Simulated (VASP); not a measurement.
**KRb2RhF6: relaxation of the atoms with r2SCAN**

The system is KRb2RhF6.

```
K Rb Rh F
1.0
     0.00000    4.48168    4.48168
     4.48168    0.00000    4.48168
     4.48168    4.48168    0.00000
K Rb Rh F
1 2 1 6
Direct
  0.50000 0.50000 0.50000
  0.25000 0.25000 0.25000
  0.75000 0.75000 0.75000
  0.00000 0.00000 0.00000
  0.77761 0.22239 0.22239
  0.22239 0.77761 0.22239
  0.22239 0.77761 0.77761
  0.77761 0.22239 0.77761
  0.22239 0.22239 0.77761
  0.77761 0.77761 0.22239
```

```
Program                : VASP 6.6.1
Task                   : relaxation of the atoms
Functional             : r2SCAN
Potentials or basis    : VASP PAW PBE potentials, release 64 (K_sv, Rb_sv, Rh_pv, F)
Cutoff                 : 580 eV
k mesh                 : 6 × 6 × 6
Occupations            : fermi-dirac, width 0.02 eV
Spin                   : no spin polarisation
Dipole correction      : no
Further INCAR settings : ALGO = Normal; EDIFF = 1e-07; IBRION = 2; EDIFFG = -0.01; NSW = 50
```

```json
{
 "Energy gained by relaxing": "0.2 meV/atom",
 "Ionic steps": "2",
 "Pressure after relaxing": "-0.9 GPa",
 "Band gap on the k mesh": "2.74 eV"
}
```

Step by step:
```csv
step,energy change (eV),largest force (eV/Å),pressure (GPa)
1,0.0000,0.1099,-1.12
2,-0.0017,0.0013,-0.86
```

Final structure:
```
CELL_PARAMETERS angstrom
0.00000 4.48168 4.48168
4.48168 0.00000 4.48168
4.48168 4.48168 0.00000
ATOMIC_POSITIONS crystal
K 0.50000 0.50000 0.50000
Rb 0.25000 0.25000 0.25000
Rb 0.75000 0.75000 0.75000
Rh 0.00000 0.00000 0.00000
F 0.77820 0.22180 0.22180
F 0.22180 0.77820 0.22180
F 0.22180 0.77820 0.77820
F 0.77820 0.22180 0.77820
F 0.22180 0.22180 0.77820
F 0.77820 0.77820 0.22180
```

Levels at points of the mesh, in eV from the valence-band top:
```csv
k point,band 40,band 41,band 42,band 43,band 44,band 45
"(0.00, 0.00, 0.00)",-0.11,-0.11,-0.11,2.87,2.87,4.50
"(0.50, 0.00, 0.00)",-0.08,-0.05,-0.05,2.99,2.99,6.53
"(0.50, 0.50, 0.00)",-0.16,0.00,0.00,2.74,2.89,6.53
```

Wall time 5.1 min on 4 MPI ranks on AMD EPYC 9R45 96-Core Processor (Zen 5), on a shared host, peak memory 0.5 GiB a rank.

Caveat: the PAW data sets were made with another functional, which shifts forces and pressure a little. r2SCAN opens gaps a little over a GGA but as a rule still falls short of measured ones.
